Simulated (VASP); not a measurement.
# TaCo3 (Pm-3m) in VASP: further runs

Runs on TaCo3. Level: PBEsol. Tasks: single point.

Everything below comes from runs of VASP 6.6.1. Logs are shortened: lines on timing, memory, paths and dates and some standing lists are left out, and cuts for length are marked.

**1. The undisturbed crystal**

The structure is cubic, space group Pm-3m (No. 221). The conventional cell has a = 3.670 Å, b = 3.670 Å, c = 3.670 Å, α = 90.00°, β = 90.00°, γ = 90.00°. Around Ta (site symmetry m-3m) lie 12 Co at 2.60 Å. Around Co (site symmetry 4/mmm) lie 4 Ta at 2.60 Å and 8 Co at 2.60 Å.

**2. Single point, PBEsol, collinear spin, typed start (volume scaled by 1.04)**

File INCAR:

```
SYSTEM = TaCo3
PREC = Accurate
ENCUT = 520
EDIFF = 1E-7
ISMEAR = -1
SIGMA = 0.05
LREAL = .FALSE.
LASPH = .TRUE.
NELM = 150
ALGO = Normal
ISIF = 2
LWAVE = .FALSE.
LCHARG = .FALSE.
ISPIN = 2
MAGMOM = 0 2 2 2
LORBIT = 11
LMAXMIX = 4
GGA = PS
NBANDS = 31
```

File KPOINTS:

```
Automatic mesh
0
G
  7 7 7
  0 0 0
```

File POSCAR:

```
TaCo3
1.0
    3.7182950120      0.0000000000      0.0000000000
    0.0000000000      3.7182950120      0.0000000000
    0.0000000000      0.0000000000      3.7182950120
Ta Co
1 3
Direct
    0.0000000000      0.0000000000      0.0000000000
    0.5000000000      0.5000000000      0.0000000000
    0.5000000000      0.0000000000      0.5000000000
    0.0000000000      0.5000000000      0.5000000000
```

Potentials or basis: VASP PAW PBE potentials, release 64 (Ta_pv, Co).

Started as:

```sh
$ cat potpaw_PBE.64/Ta_pv/POTCAR potpaw_PBE.64/Co/POTCAR > POTCAR
$ mpirun -np 1 vasp_std > vasp.out
```

OUTCAR:

```text
SYSTEM = TaCo3
   PREC = Accurate
   ENCUT = 520
   EDIFF = 1E-7
   ISMEAR = -1
   LREAL = .FALSE.
   LASPH = .TRUE.
   NELM = 150
   ISIF = 2
   ISPIN = 2
   LORBIT = 11
   GGA = PS

 ion  position               nearest neighbor table
   1  0.000  0.000  0.000-   2 2.63   3 2.63   4 2.63   3 2.63   4 2.63   2 2.63   4 2.63   4 2.63
                             2 2.63   3 2.63   3 2.63   2 2.63
   2  0.500  0.500  0.000-   1 2.63   3 2.63   4 2.63   3 2.63   4 2.63   1 2.63   3 2.63   3 2.63
                             1 2.63   4 2.63   4 2.63   1 2.63
   3  0.500  0.000  0.500-   1 2.63   2 2.63   4 2.63   1 2.63   2 2.63   2 2.63   4 2.63   2 2.63
                             1 2.63   4 2.63   1 2.63   4 2.63
   4  0.000  0.500  0.500-   1 2.63   2 2.63   3 2.63   1 2.63   2 2.63   1 2.63   3 2.63   1 2.63
                             2 2.63   3 2.63   2 2.63   3 2.63

  LATTYP: Found a simple cubic cell.
 ALAT       =     3.7182950120

  Lattice vectors:

 A1 = (   3.7182950120,   0.0000000000,   0.0000000000)
 A2 = (   0.0000000000,   3.7182950120,   0.0000000000)
 A3 = (   0.0000000000,   0.0000000000,   3.7182950120)

Analysis of symmetry for initial positions (statically):
=====================================================================
 Subroutine PRICEL returns:
 Original cell was already a primitive cell.

 Routine SETGRP: Setting up the symmetry group for a
 simple cubic supercell.

 Subroutine GETGRP returns: Found 48 space group operations
 (whereof 48 operations were pure point group operations)
 out of a pool of 48 trial point group operations.

The static configuration has the point symmetry O_h .

Analysis of symmetry for dynamics (positions and initial velocities):
=====================================================================
 Subroutine PRICEL returns:
 Original cell was already a primitive cell.

 Routine SETGRP: Setting up the symmetry group for a
 simple cubic supercell.

 Subroutine GETGRP returns: Found 48 space group operations
 (whereof 48 operations were pure point group operations)
 out of a pool of 48 trial point group operations.

The dynamic configuration has the point symmetry O_h .

Analysis of structural, dynamic, and magnetic symmetry:
=====================================================================
 Subroutine PRICEL returns:
 Original cell was already a primitive cell.

 Routine SETGRP: Setting up the symmetry group for a
 simple cubic supercell.

 Subroutine GETGRP returns: Found 48 space group operations
 (whereof 48 operations were pure point group operations)
 out of a pool of 48 trial point group operations.

The overall configuration has the point symmetry O_h .

 Subroutine INISYM returns: Found 48 space group operations
 (whereof 48 operations are pure point group operations),
 and found     1 'primitive' translations

----------------------------------------------------------------------------------------

                                     Primitive cell

  volume of cell :      51.4081

  direct lattice vectors                    reciprocal lattice vectors
     3.718295012  0.000000000  0.000000000     0.268940468  0.000000000  0.000000000
     0.000000000  3.718295012  0.000000000     0.000000000  0.268940468  0.000000000
     0.000000000  0.000000000  3.718295012     0.000000000  0.000000000  0.268940468

  length of vectors
     3.718295012  3.718295012  3.718295012     0.268940468  0.268940468  0.268940468

  position of ions in fractional coordinates (direct lattice)
     0.000000000  0.000000000  0.000000000
     0.500000000  0.500000000  0.000000000
     0.500000000  0.000000000  0.500000000
     0.000000000  0.500000000  0.500000000

  ion indices of the primitive-cell ions
   primitive index   ion index
                 1           1
                 2           2
                 3           3
                 4           4

----------------------------------------------------------------------------------------

 KPOINTS: Automatic mesh

Automatic generation of k-mesh.
 Grid dimensions read from file:
 generate k-points for:    7    7    7

 Generating k-lattice:

  Cartesian coordinates                     Fractional coordinates (reciprocal lattice)
     0.038420067  0.000000000  0.000000000     0.142857143  0.000000000  0.000000000
     0.000000000  0.038420067  0.000000000     0.000000000  0.142857143  0.000000000
     0.000000000  0.000000000  0.038420067     0.000000000  0.000000000  0.142857143

  Length of vectors
     0.038420067  0.038420067  0.038420067

  Shift w.r.t. Gamma in fractional coordinates (k-lattice)
     0.000000000  0.000000000  0.000000000

 Subroutine IBZKPT returns following result:
 ===========================================

 Found     20 irreducible k-points:

 Following reciprocal coordinates:
            Coordinates               Weight
  0.000000  0.000000  0.000000      1.000000
  0.142857  0.000000  0.000000      6.000000
  0.285714  0.000000  0.000000      6.000000
  0.428571  0.000000  0.000000      6.000000
  0.142857  0.142857  0.000000     12.000000
  0.285714  0.142857  0.000000     24.000000
[... 12 lines left out ...]
  0.428571  0.428571  0.285714     24.000000
  0.428571  0.428571  0.428571      8.000000
   k-points           NKPTS =     20   k-points in BZ     NKDIM =     20   number of bands    NBANDS=     31
   number of dos      NEDOS =    301   number of ions     NIONS =      4
   total plane-waves  NPLWV =  21952
   dimension x,y,z NGX =    28 NGY =   28 NGZ =   28
   dimension x,y,z NGXF=    56 NGYF=   56 NGZF=   56
   ions per type =               1   3
   NGX,Y,Z   is equivalent  to a cutoff of  12.52, 12.52, 12.52 a.u.
   NGXF,Y,Z  is equivalent  to a cutoff of  25.04, 25.04, 25.04 a.u.
 SYSTEM =  TaCo3
   PREC   = accura    normal or accurate (medium, high low for compatibility)
   ISTART =      0    job   : 0-new  1-cont  2-samecut
   ICHARG =      2    charge: 1-file 2-atom 10-const
   ISPIN  =      2    spin polarized calculation?
   LNONCOLLINEAR =      F non collinear calculations
   LSORBIT =      F    spin-orbit coupling
   LASPH  =      T    aspherical Exc in radial PAW
   ENCUT  =  520.0 eV  38.22 Ry    6.18 a.u.   6.91  6.91  6.91*2*pi/ulx,y,z
   NELM   =    150;   NELMIN=  2; NELMDL= -5     # of ELM steps
   EDIFF  = 0.1E-06   stopping-criterion for ELM
   LREAL  =      F    real-space projection
   EDIFFG = 0.1E-05   stopping-criterion for IOM
   NSW    =      0    number of steps for IOM
   IBRION =     -1    ionic relax: 0-MD 1-quasi-New 2-CG
   NFREE  =      0    steps in history (QN), initial steepest desc. (CG)
   ISIF   =      2    stress and relaxation
   ISYM   =      2    0-nonsym 1-usesym 2-fastsym
   POTIM  = 0.5000    time-step for ionic-motion
   TEBEG  =    0.0;   TEEND  =   0.0 temperature during run
   PSTRESS=    0.0 pullay stress
   NELECT =      38.0000    total number of electrons
   NUPDOWN=      -1.0000    fix difference up-down
   EMIN   =  10.00;   EMAX   =-10.00  energy-range for DOS
   EFERMI =   0.00;   METHOD = LEGACY
   ISMEAR =    -1;   SIGMA  =   0.05  broadening in eV -4-tet -1-fermi 0-gaus
   EFERMI_NEDOS =   21; number of points for ismear=-14 and -15
   IALGO  =     38    algorithm
   IMIX   =      4    mixing-type and parameters
     AMIX     =   0.40;   BMIX     =  1.00
     AMIX_MAG =   1.60;   BMIX_MAG =  1.00
  volume/ion in A,a.u.               =      12.85        86.73
  Fermi-wavevector in a.u.,A,eV,Ry     =   1.480217  2.797205 29.810959  2.191044
  Thomas-Fermi vector in A             =   2.594279
   LORBIT       =     11    0 simple, 1 ext, 2 COOP (PROOUT), +10 PAW based schemes
   GGA     = PS    functional components
   LHFCALC =     F    Hartree Fock is set to
   AEXX    =    0.0000 exact exchange contribution
   IVDW    =     0    specifies the selected vdW correction
   LEPSILON=     F    determine dielectric tensor
   LRPA    =     F    only Hartree local field effects (RPA)
 spin polarized calculation
  energy-cutoff  :      520.00
  volume of cell :       51.41
 maximum number of plane-waves:      1398
 NGX is ok and might be reduce to    28
   NGX = 13   NGY = 13   NGZ = 13

 number of electron      37.9999974 magnetization       0.6263108

 Free energy of the ion-electron system (eV)
  ---------------------------------------------------
  ext. energy  EPLUGINS =         0.00000000
  ---------------------------------------------------
  free energy    TOTEN  =       -36.46882390 eV

  energy without entropy =      -36.42610402  energy(sigma->0) =      -36.44746396

 E-fermi :   8.0738     XC(G=0): -13.1866

 val. band max:        8.0637534543   @ k =   0.4286   0.4286   0.2857
 cond. band min:       8.0865619068   @ k =   0.1429   0.1429   0.1429
 fundamental gap:      0.0228084526
 Fermi energy:         8.0738409550

 spin component 1

 k-point     1 :       0.0000    0.0000    0.0000
  band No.  band energies     occupation
      1     -26.2304      1.00000
      2     -26.2304      1.00000
      3     -26.2304      1.00000
      4      -0.3119      1.00000
      5       3.3944      1.00000
      6       3.3944      1.00000
[... 669 lines left out ...]
     30      17.7919      0.00000
     31      18.1795      0.00000
 Fermi energy:         8.0738409550

 spin component 2

 k-point     1 :       0.0000    0.0000    0.0000
  band No.  band energies     occupation
      1     -26.2836      1.00000
      2     -26.2836      1.00000
      3     -26.2836      1.00000
      4      -0.3343      1.00000
      5       3.4649      1.00000
      6       3.4649      1.00000
[... 669 lines left out ...]
     30      17.8202      0.00000
     31      18.2102      0.00000

------------------------ aborting loop because EDIFF is reached ----------------------------------------

  FORCE on cell =-STRESS in cart. coord.  units (eV):
  Direction    XX          YY          ZZ          XY          YZ          ZX
  --------------------------------------------------------------------------------------
  -------------------------------------------------------------------------------------
  Total       -7.2681308     -7.2681308     -7.2681308      0.0000000      0.0000000      0.0000000
  in kB     -226.5175131   -226.5175131   -226.5175131      0.0000000      0.0000000      0.0000000
  external PRESSURE =    -226.5175131 kB  Pullay stress =       0.0000000 kB

 VOLUME and BASIS-vectors are now :
 -----------------------------------------------------------------------------
  energy-cutoff  :      520.00
  volume of cell :       51.41
      direct lattice vectors                 reciprocal lattice vectors
     3.718295012  0.000000000  0.000000000     0.268940468  0.000000000  0.000000000
     0.000000000  3.718295012  0.000000000     0.000000000  0.268940468  0.000000000
     0.000000000  0.000000000  3.718295012     0.000000000  0.000000000  0.268940468

 POSITION                                       TOTAL-FORCE (eV/Angst)
 -----------------------------------------------------------------------------------
      0.00000      0.00000      0.00000         0.000000      0.000000      0.000000
      1.85915      1.85915      0.00000         0.000000      0.000000      0.000000
      1.85915      0.00000      1.85915         0.000000      0.000000      0.000000
      0.00000      1.85915      1.85915         0.000000      0.000000      0.000000
 -----------------------------------------------------------------------------------
    total drift:                                0.000000      0.000000      0.000000

  FREE ENERGIE OF THE ION-ELECTRON SYSTEM (eV)
  ---------------------------------------------------
  free  energy   TOTEN  =       -36.4688239016 eV

  energy  without entropy=      -36.4261040239  energy(sigma->0) =      -36.44746396

 total charge

# of ion       s       p       d       tot
------------------------------------------
    1        0.392   6.189   2.243   8.823
    2        0.474   0.481   7.311   8.266
    3        0.474   0.481   7.311   8.266
    4        0.474   0.481   7.311   8.266
--------------------------------------------------
tot          1.814   7.633  24.175  33.623

 magnetization (x)

# of ion       s       p       d       tot
------------------------------------------
    1       -0.002  -0.008  -0.082  -0.092
    2       -0.002  -0.008   0.264   0.254
    3       -0.002  -0.008   0.264   0.254
    4       -0.002  -0.008   0.264   0.254
--------------------------------------------------
tot         -0.008  -0.031   0.709   0.671
```

Wall time 54 s (1 thread of AMD EPYC 9R45 (Zen 5), shared host); peak memory 0.17 GiB.

What came out:

```
Free energy                                           : -36.4688 eV
Pressure                                              : -22.7 GPa
Band gap on the k mesh                                : none (metal or under the smearing width)
Net moment                                            : 0.63 μB per cell
Site moments                                          : Ta -0.09; Co +0.25 μB
Valence electrons inside the program's atomic spheres : Ta 8.82; Co 8.27
```

Caveat: so large a pressure means that the cell lies far from this level's equilibrium, or that cutoff or potentials fall short; the potentials were made for another functional, which shifts forces and pressure. The run has no spin-orbit coupling, so splittings on Ta are missing.

(Continued in part 2 of 2.)
